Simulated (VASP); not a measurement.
Set up this calculation in VASP 6.6.1, as the native input.

```yaml
Task: work function
Functional: PBE
Potentials_or_basis: VASP PAW PBE potentials, release 64 (Os, Ru_pv)
Cutoff: 520 eV
k_mesh: 8 × 8 × 1
Occupations: fermi-dirac, width 0.05 eV
Spin: no spin polarisation
Dipole_correction: yes
Further_INCAR_settings: ALGO = Fast; EDIFF = 1e-06
```

The structure of Os4Ru3 lies in POSCAR:

```
Os4Ru3
1.0
    2.7270104592      0.0000000000      0.0000000000
   -1.3635052296      2.3616603341      0.0000000000
    0.0000000000      0.0000000000     27.9009601800
Os Ru
4 3
Direct
    0.6666666700      0.3333333400      0.2688079533
    0.6666666700      0.3333333400      0.4229359844
    0.6666666700      0.3333333400      0.5770640156
    0.6666666700      0.3333333400      0.7311920467
    0.3333333300      0.6666666600      0.3458719688
    0.3333333300      0.6666666600      0.5000000000
    0.3333333300      0.6666666600      0.6541280312
```

These files were run (other wordings do the same):

INCAR

```
ALGO = Fast
DIPOL = 0.5 0.5 0.500
EDIFF = 1E-6
ENCUT = 520
GGA = PE
IDIPOL = 3
ISIF = 2
ISMEAR = -1
LASPH = True
LCHARG = True
LDIPOL = True
LELF = True
LREAL = False
LVACPOTAV = True
LVHAR = True
LWAVE = False
NELM = 60
PREC = Accurate
SIGMA = 0.05
```

KPOINTS

```
k-points
0
Gamma
  8 8 1
```

Potentials or basis: VASP PAW PBE potentials, release 64 (Os, Ru_pv).

Launch:

```bash
$ cat potpaw_PBE.64/Os/POTCAR potpaw_PBE.64/Ru_pv/POTCAR > POTCAR
$ mpirun -np 1 vasp_std > vasp.out
```

Results of the run:

```json
{
  "Largest force": "0.808 eV/Å",
  "Band gap on the k mesh": "none (metal or under the smearing width)",
  "Work function of the upper face": "5.41 eV",
  "Work function of the lower face": "5.41 eV"
}
```

It took 120 s on 1 thread of AMD EPYC 9R45 96-Core Processor (Zen 5), with other jobs on the host, peak memory 0.28 GiB.
